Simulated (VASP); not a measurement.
ScF3, 4 atoms in the cell. It takes space group Pm-3m (No. 221, cubic). The conventional cell has a = 4.012 Å, b = 4.012 Å, c = 4.012 Å, α = 90.00°, β = 90.00°, γ = 90.00°. Around Sc (site symmetry m-3m) lie 6 F at 2.01 Å. Around F (site symmetry 4/mmm) lie 2 Sc at 2.01 Å. 

```yaml
Program: VASP 6.6.1
Task: relaxation of cell and atoms
Functional: vdW-DF
Potentials_or_basis: VASP PAW PBE potentials, release 64 (Sc_sv, F)
Cutoff: 600 eV
k_mesh: 7 × 7 × 7
Occupations: fermi-dirac, width 0.05 eV
Spin: no spin polarisation
Further_INCAR_settings: ALGO = Fast; EDIFF = 1e-07; IBRION = 2; EDIFFG = -0.01; NSW = 40; ISIF = 3
```

Potentials or basis: VASP PAW PBE potentials, release 64 (Sc_sv, F).

Launch:

```sh
$ cat potpaw_PBE.64/Sc_sv/POTCAR potpaw_PBE.64/F/POTCAR > POTCAR
$ mpirun -np 1 vasp_std > vasp.out
```

Hardware: 1 thread of Intel(R) Xeon(R) Platinum 8488C (Sapphire Rapids) (shared host).

**Question.** How long does it take, and how much memory?

**Answer.** Wall time 2.8 min on 1 thread of Intel(R) Xeon(R) Platinum 8488C (Sapphire Rapids) (shared host), peak memory 0.4 GiB. Counts: scf iterations 43, k points 20, ion steps 3.
